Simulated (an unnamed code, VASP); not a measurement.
# HgBr (Kuzminite) in two plane-wave programs

One calculation is typed for both programs; each brings its own data sets and cutoff. How far apart do they land?

Calculated with the unnamed code; plane waves, with VASP 6.6.1 beside it; zone-centre phonons at LDA.

The database entry behind the starting cell is an old determination (1926), so it need not match the best structure at ambient conditions.

In doubt: the program warns that the response may not be converged on this k-mesh, which bears on the force constants and all frequencies.

## (1) Starting point

The structure is tetragonal, space group I4/mmm (No. 139). The conventional cell has a = 4.660 Å, b = 4.660 Å, c = 11.120 Å, α = 90.00°, β = 90.00°, γ = 90.00°. Hg has 1 Br at 2.55 Å and 1 Hg at 2.58 Å nearest. Nearest to Br lie 1 Hg at 2.55 Å. Farther neighbours and most contacts between anions are not listed.

## (2) the unnamed code: zone-centre phonons, LDA

The unnamed code runs on its default PAW (the set named soft_2) files.

Second derivatives magnify differences that forces hide, and they need a tight electronic threshold.

Input file input.yaml:

```yaml
crystal:
  lattice:
    - [-2.33, 2.33, 5.56]
    - [2.33, -2.33, 5.56]
    - [2.33, 2.33, -5.56]
  atoms:
    - { symbol: Hg, position: [0.883900603, 0.883900603, 0.0] }
    - { symbol: Hg, position: [0.116099397, 0.116099397, 0.0] }
    - { symbol: Br, position: [0.6542754562, 0.6542754562, 0.0] }
    - { symbol: Br, position: [0.3457245438, 0.3457245438, 0.0] }
hamiltonian:
  xc: lda
  pseudopotentials: { kind: paw }
kpoints:
  mp_grid: { grid: [6, 6, 6] }
scf:
  occupations: { method: fixed }
phonons:
  method: dfpt
  qpoints: [[0, 0, 0]]
  dielectric: true
  rigid_motions: translations
```

On the command line:

```bash
$ dft run input.yaml --threads 4 --pin off --max-ram 9216MiB --backend cpu --events-out ev --progress --plain --runs-dir out
```

Numbers of over 12 decimals in the logs are rounded to 6 here.

Log:

```text
Engine: dft, aarch64-unknown-linux-gnu
Pseudopotentials: kind: paw
Pseudopotential: Hg, paw, valence charge 20, recommended cutoff 420 eV (normal), Hg.paw
Pseudopotential: Br, paw, valence charge 7, recommended cutoff 420 eV (normal), Br.paw
Functional definition: SPW92
  exchange = slater_x
  correlation = pw_c
Crystal: 4 atoms, lattice volume = 120.739 Å³
Basis set: ecut = 420 eV, 2339 PW (Γ), exchange–correlation on 90×90×90 points (8 copies of the dense FFT grid, shifted against one another)
Bands: 33, of which v1, the nominal top of the filled ones, is band 27 counted from 1 (26 counted from 0)
Symmetry: 16 space group operations
k-points: 68 of 216 (irreducible under 2 space group operations, time reversal used)
Non-local potential: Hg, projectors of the file, l = 0: 3, l = 1: 2, l = 2: 2, l = 3: 1
Non-local potential: Br, projectors of the file, l = 0: 2, l = 1: 2, l = 2: 2
PAW form: soft (Blöchl's): semilocal exchange-correlation on the pseudo side does not see the compensation charge
PAW frozen core: Hg, regenerated for the run's functional, and the local potential with it (the file was generated under x = pbe(κ = 0.804, μ = 0.219515), c = pbe(β = 0.066725))
PAW frozen core: Br, regenerated for the run's functional, and the local potential with it (the file was generated under x = pbe(κ = 0.804, μ = 0.219515), c = pbe(β = 0.066725))
PAW one-centre angular grid: Hg, 590 points (default); XC on 64 Gauss nodes
PAW one-centre angular grid: Br, 110 points (default); XC on 64 Gauss nodes
Initial density: superposition of atomic densities (neutral atoms: chi_scale 0, normalization atom), corrected by the library's trained network
Initial wavefunctions: pseudopotential atomic-orbital guess
Functional: x = slater, c = lda
SCF iter   1: F=—  HF=-32433.992719 eV  |F-HF|=—  |Δ(HF+E_count)|=         —  Δρ=4.29e-3  dr2=1.72e-2  ethr=1.77e-3  ⟨swp⟩=5.0  Hψ=8084  notcnv=0  defer=252
preconditioner: auto → Resta (q_TF=auto, 2.386 Å⁻¹)  ε∞=4.9  [insulator: Δε(μ)=1.875 eV  Ē_g=10.526 eV  n_scr=32 (ndim 8)  ℏωp=20.8 eV  f_vac=0.084  ε∞_Penn≈4.9]
SCF iter   2: F=—  HF=-32433.990139 eV  |F-HF|=—  |Δ(HF+E_count)|=   2.58e-3  Δρ=2.33e-3  dr2=5.25e-3  ethr=3.19e-5  ⟨swp⟩=2.3  Hψ=4192  notcnv=0  defer=270
SCF iter   3: F=—  HF=-32433.988725 eV  |F-HF|=—  |Δ(HF+E_count)|=   1.41e-3  Δρ=4.70e-4  dr2=2.89e-4  ethr=9.72e-6  ⟨swp⟩=2.2  Hψ=2775  notcnv=0  defer=270
SCF iter   4: F=—  HF=-32433.988719 eV  |F-HF|=—  |Δ(HF+E_count)|=   5.44e-6  Δρ=1.61e-4  dr2=3.10e-5  ethr=5.35e-7  ⟨swp⟩=2.8  Hψ=4051  notcnv=0  defer=245
SCF iter   5: F=—  HF=-32433.988728 eV  |F-HF|=—  |Δ(HF+E_count)|=   8.47e-6  Δρ=5.63e-5  dr2=5.07e-6  ethr=5.74e-8  ⟨swp⟩=2.1  Hψ=3324  notcnv=0  defer=189
SCF iter   6: F=—  HF=-32433.988651 eV  |F-HF|=—  |Δ(HF+E_count)|=   7.66e-5  Δρ=1.37e-5  dr2=3.01e-7  ethr=9.39e-9  ⟨swp⟩=2.3  Hψ=3839  notcnv=0  defer=127
SCF iter   7: F=—  HF=-32433.988651 eV  |F-HF|=—  |Δ(HF+E_count)|=   1.72e-7  Δρ=3.68e-6  dr2=2.18e-8  ethr=5.57e-10  ⟨swp⟩=2.1  Hψ=3346  notcnv=0  defer=126
SCF iter   8: F=—  HF=-32433.988651 eV  |F-HF|=—  |Δ(HF+E_count)|=   7.44e-9  Δρ=5.56e-7  dr2=4.45e-10  ethr=4.04e-11  ⟨swp⟩=2.0  Hψ=3280  notcnv=0  defer=126
SCF iter   9: F=-32433.988651 eV  HF=-32433.988651 eV  |F-HF|=1.46e-11  |Δ(HF+E_count)|=  1.35e-10  Δρ=8.97e-8  dr2=1.79e-11  ethr=1.00e-12  ⟨swp⟩=13.7  Hψ=15951  notcnv=0
SCF 1 converged in 9 iterations: F = -32433.988651 eV  dr2 = 1.79e-11
  greatest PAW one-centre occupation: 1.000 electrons in one spin orbital (limit 2), on the Hg atom at site 1 (counted from 0), in its partial waves of l = 0
NSCF: frozen V_eff on 3 k-points
DFPT response loops at Γ: preconditioner auto → Resta (q_TF=auto, 2.386 Å⁻¹)  ε∞=5.6 (no band partly filled); β = 1.00, the filter's whole step (`scf.mixing.beta` (0.50) is not read by the response loops at its default; to damp them type it under 1.00, their step now; it binds the ground state too); Broyden in place of MSR1
── the response to a field inside a basis, on 6×6×6 k-points: an SCF that follows is theirs, and a resumed run solves both again ──
Bands: 28, of which v1, the nominal top of the filled ones, is band 27 counted from 1 (26 counted from 0)
k-points: 28 of 216
Initial density: handed on by an earlier stage of this run
Initial wavefunctions: pseudopotential atomic-orbital guess (no wavefunctions were taken with the density)
Eigensolver: Dense (28 Hₖ)
SCF iter   1: F=—  HF=-32433.970597 eV  |F-HF|=—  |Δ(HF+E_count)|=         —  Δρ=1.43e-4  dr2=4.31e-6  ethr=1.00e-1
preconditioner: auto → Resta (q_TF=auto, 2.386 Å⁻¹)  ε∞=8.1  [insulator: Δε(μ)=1.974 eV  Ē_g=7.815 eV  n_scr=32 (ndim 8)  ℏωp=20.8 eV  f_vac=0.075  ε∞_Penn≈8.1]
SCF iter   2: F=—  HF=-32433.970598 eV  |F-HF|=—  |Δ(HF+E_count)|=   7.02e-7  Δρ=7.31e-5  dr2=1.16e-6  ethr=7.98e-9
SCF iter   3: F=-32433.970598 eV  HF=-32433.970598 eV  |F-HF|=1.42e-8  |Δ(HF+E_count)|=   5.71e-7  Δρ=9.56e-6  dr2=4.58e-8  ethr=2.14e-9
SCF 1 converged in 3 iterations: F = -32433.970598 eV  dr2 = 4.58e-8
DFPT response loops at Γ: preconditioner auto → Resta (q_TF=auto, 2.386 Å⁻¹)  ε∞=5.5 (no band partly filled); β = 1.00, the filter's whole step (`scf.mixing.beta` (0.50) is not read by the response loops at its default; to damp them type it under 1.00, their step now; it binds the ground state too); Broyden in place of MSR1
WARN: field response: ε∞ stands inside a basis, on 6×6×6 points; the force constants stand on the 6×6×6 k-mesh, whose period is 13.68 times the interband length at k = (0.3333, 0.3333, -0.3333), direct gap 2.539 eV, under 14: take them and everything formed from them as unconverged, and compare with a denser kpoints.mp_grid
SCF converged after 9 iterations
Free energy (F): -32433.988651 eV
Harris-Foulkes:  -32433.988651 eV  (|F-HF|=1.46e-11)
Internal energy: -32433.988651 eV  (E = F + TS)
E sigma→0 (E₀):  -32433.988651 eV
Fermi energy:    5.621379 eV
--- Per-component energies (eV) ---
  E_band       = -1084.631515
  E_kinetic    = 1473.639452
  E_local      = -7595.075571  (includes V_loc(G=0)·N_el)
  E_nonlocal   = 305.527890
  E_hartree    = 3191.287954
  E_xc         = -957.612511
  E_vxc        = -730.231402  (∫ρ·V_xc dr)
  E_paw        = -23632.791101  (= ΣΔE_a)
  E_vpaw       = -921.069490  (= ΣTr[D̂ρ^β])
  E_aug_tail   = 0.001696  (compensation charges beyond the density's cutoff)
  E_ewald      = -5220.531668
  E_core_change = 1.565208  (= ΣΔE_core)
  E_smearing   = -0.000000  (= −TS)
  E_closure    = -0.000000  (closes the sum)
  Σ components = -32433.988651   (vs F -32433.988651, Δ=0.00e0)
--- Band table (eV; the first three rows and the last of 68) ---
  k-point 0: bands = [... 23 lower, 3.9775, 3.9775, 4.4246, 4.4246, 8.7182, 11.3335, 11.3335, 12.3160, ... 2 higher]
  k-point 1: bands = [... 23 lower, 3.8212, 4.3328, 4.7419, 5.1215, 8.8799, 9.8621, 10.6961, 12.7151, ... 2 higher]
  k-point 2: bands = [... 23 lower, 3.5081, 4.0934, 4.4221, 5.0491, 8.9396, 10.2748, 10.6105, 11.9685, ... 2 higher]
  k-point 67: bands = [... 23 lower, 3.4505, 4.7230, 4.7230, 4.8398, 8.0879, 11.0212, 11.9919, 12.7052, ... 2 higher]
--- Phonons (Γ-DFPT): 4 representative perturbations + reference, on 68 of 216 k-points (Σ response iterations 12) ---
  k mesh reduced under 2 symmetry operations, with k and −k counted as one. Each operation leaves every solved perturbation unchanged. A smaller set is not considered because the run solves the response to a homogeneous field
  ASR residual: 1.134e-4 → 0.000e0 eV/Å²; symmetrization residual: 9.522e-6 eV/Å²
  ASR residual per site (eV/Å²): 1.13e-4 1.13e-4 3.82e-5 3.82e-5
  Γ frequencies (cm⁻¹): 0.00 0.00 0.00 30.75 30.75 31.13 31.13 83.21 83.21 122.24 158.13 206.52
  ε∞ (high-frequency dielectric tensor):
        4.987683     0.000000    -0.000000
        0.000000     4.987683    -0.000000
       -0.000000    -0.000000     9.581058
  ε⁰ (static dielectric tensor: ions relaxed, cell fixed):
       32.720078     0.000000     0.000000
        0.000000    32.720078    -0.000000
        0.000000    -0.000000    13.230933
  ε⁰ − ε∞ (ionic part):
       27.732394     0.000000     0.000000
        0.000000    27.732394    -0.000000
        0.000000    -0.000000     3.649875
  softest optical mode at Γ: 30.75 cm⁻¹; the repairs (sum rule, projections) moved no ω² at Γ by more than (0.74 cm⁻¹)²
  Born effective charges Z* (e; rows j = field, columns β = displacement):
    site 0:
         1.37274    0.00000   -0.00000
         0.00000    1.37274   -0.00000
         0.00000    0.00000    2.52953
    site 1:
         1.37274    0.00000   -0.00000
        -0.00000    1.37274    0.00000
         0.00000    0.00000    2.52953
    site 2:
        -1.37274   -0.00000    0.00000
         0.00000   -1.37274    0.00000
         0.00000   -0.00000   -2.52953
    site 3:
        -1.37274   -0.00000    0.00000
         0.00000   -1.37274    0.00000
         0.00000    0.00000   -2.52953
  Z* charge neutrality: 4.791e-3 e pre-enforcement
  solved inside a basis spanned on kpoints, on 6×6×6 k-points, its susceptibility summed on 10×10×12: ε∞ is read to err by 3.2e-2, Z* by 2.3e-2 e (field_mesh: kpoints solves on kpoints); Z* is corrected for what the basis lacks
  optical modes at Γ without the LO–TO term, one row a degenerate level:
      ω (cm⁻¹)  modes    IR ((D/Å)²/amu)
         30.75      2             0.0000
         31.13      2             3.0433
         83.21      2             0.0000
[...]
optical modes at Γ + LO–TO along q̂ = [1.0000, 0.0000, 0.0000]:
      ω (cm⁻¹)  modes    IR ((D/Å)²/amu)
[...]
optical modes at Γ + LO–TO along q̂ = [0.0000, 1.0000, 0.0000]:
      ω (cm⁻¹)  modes    IR ((D/Å)²/amu)
[...]
158.13      1             5.1667
        206.52      1             0.0000
  optical modes at Γ + LO–TO along q̂ = [0.0000, 0.0000, 1.0000]:
      ω (cm⁻¹)  modes    IR ((D/Å)²/amu)
         30.75      2             0.0000
         31.13      2             3.0433
         83.21      2             0.0000
        122.24      1             0.0000
        185.83      1             5.1667
        206.52      1             0.0000
--- Phonons (arbitrary-q DFPT): 1 explicit q-point ---
  q = [0, 0, 0] (of the zone-centre solve; hermiticity 1.07e-6, symmetrization 5.34e-7): -0.00 0.00 0.00 30.75 30.75 31.13 31.13 83.21 83.21 122.24 158.13 206.52
  sum rule: each row above includes the acoustic sum rule's correction from the zone centre's row sums; it moved no ω² by more than (0.39 cm⁻¹)²
```

Elapsed: 2 min, on 4 threads of Arm Neoverse V2, shared host; peak memory 1.3 GiB; 7.3 min of CPU time.

(Continued in part 2 of 3.)

[Lines on the potential files, build, host, timing and source positions are cut from VASP's logs without a mark.]

[Logs are printed without paths, hosts, clocks, repeated set-up lines and the standing remarks that a program may print on its own settings, such as how far it seeks lower states.]

[Hosts, paths, dates, database ids (printed as entryN), source tags and the programs' standing remarks are cut or masked in the printed files.]
